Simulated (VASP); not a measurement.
## A VASP 6.6.1 single-point calculation on TlF

INCAR

```
IBRION = -1
NELM = 67
ENCUT = 520
LWAVE = .FALSE.
EDIFF = 1E-7
ISIF = 2
LREAL = .FALSE.
LASPH = .TRUE.
TIME = 0.2
NSW = 0
PREC = Accurate
GGA = PE
NBANDS = 17
ALGO = Damped
ISMEAR = -1
SIGMA = 0.02
LCHARG = .FALSE.
```

KPOINTS

```
KPOINTS created by Atomic Simulation Environment
0
Gamma
8 8 8
0 0 0
```

POSCAR

```
Tl F
 1.0000000000000000
     0.0000000000000000    2.7563566042000001    2.7563566042000001
     2.8911424422000001    0.0000000000000000    2.7563566042000001
     2.8911424422000001    2.7563566042000001    0.0000000000000000
 Tl  F
   1   1
Cartesian
  0.0000000000000000  0.0000000000000000  0.0000000000000000
  2.8911424422000001  2.7563566042000001  2.7563566042000001
```

The recommended PBE PAW datasets give the neutral cell 20 valence electrons.

Command

```
mpirun -np 1 vasp_std
```

Predict the outcome of this run.

It converged. Results: gap between bands v and c on the k mesh 2.09 eV; least direct gap on the k mesh 2.09 eV; pressure 1.6 GPa. Band v is the last that the valence electrons fill when counted band by band, and c is the next.

OSZICAR

```
N       E                     dE             d eps       ncg     rms           ort
DAV:   1     0.165949954980E+03    0.16595E+03   -0.10902E+04  1003   0.116E+03
DAV:   2     0.408867109039E+01   -0.16186E+03   -0.15445E+03  1003   0.326E+02
DAV:   3    -0.764494452413E+01   -0.11734E+02   -0.11598E+02  1003   0.906E+01
DAV:   4    -0.866758265794E+01   -0.10226E+01   -0.10166E+01  1003   0.274E+01
DAV:   5    -0.874877955338E+01   -0.81197E-01   -0.80917E-01  1003   0.760E+00
SDA:   6    -0.489666729096E+01    0.38521E+01   -0.23897E+01  1003   0.119E+02   0.000E+00
DMP:   7    -0.666826696488E+01   -0.17716E+01   -0.11100E+01  1003   0.260E+01   0.567E+01
DMP:   8    -0.717338622700E+01   -0.50512E+00   -0.58861E-01  1003   0.633E+00  -0.653E+00
DMP:   9    -0.709625826419E+01    0.77128E-01   -0.20229E+00  1003   0.159E+01  -0.112E+01
DMP:  10    -0.725653492581E+01   -0.16028E+00   -0.23551E+00  1003   0.875E+00   0.583E+00
...
DMP:  24    -0.743910881583E+01    0.15845E-05   -0.52370E-05  1003   0.548E-04  -0.551E-04
DMP:  25    -0.743911236228E+01   -0.35465E-05   -0.98834E-05  1003   0.439E-04   0.107E-04
DMP:  26    -0.743911930146E+01   -0.69392E-05   -0.45744E-05  1003   0.118E-04   0.212E-04
DMP:  27    -0.743912154151E+01   -0.22401E-05   -0.54388E-06  1003   0.258E-05   0.266E-06
DMP:  28    -0.743912146940E+01    0.72108E-07   -0.58968E-06  1003   0.465E-05  -0.327E-05
DMP:  29    -0.743912196640E+01   -0.49701E-06   -0.87175E-06  1003   0.342E-05   0.181E-05
DMP:  30    -0.743912264140E+01   -0.67500E-06   -0.38590E-06  1003   0.861E-06   0.206E-05
DMP:  31    -0.743912287508E+01   -0.23368E-06   -0.40590E-07  1003   0.133E-06   0.135E-06
DMP:  32    -0.743912288074E+01   -0.56593E-08   -0.30463E-07  1003   0.298E-06  -0.280E-06
   1 F= -.74391229E+01 E0= -.74391229E+01  d E =-.188173E-12
```

Standard output (part)

```
POSCAR found type information on POSCAR TlF
 POSCAR found :  2 types and       2 ions
 LDA part: xc-table for (Slater+PW92), standard interpolation
 POSCAR, INCAR and KPOINTS ok, starting setup
 WAVECAR not read
 entering main loop
 final diagonalization occupied
```

On sound settings PBE gives a gap of 2.09 eV on its mesh and a pressure of 1.6 GPa for the intended cell.

Timing: the VASP run behind this (2 atoms in its input) took 58 s of wall time on one MPI rank of Intel Xeon Platinum 8488C. The host was shared, so the time is rough.
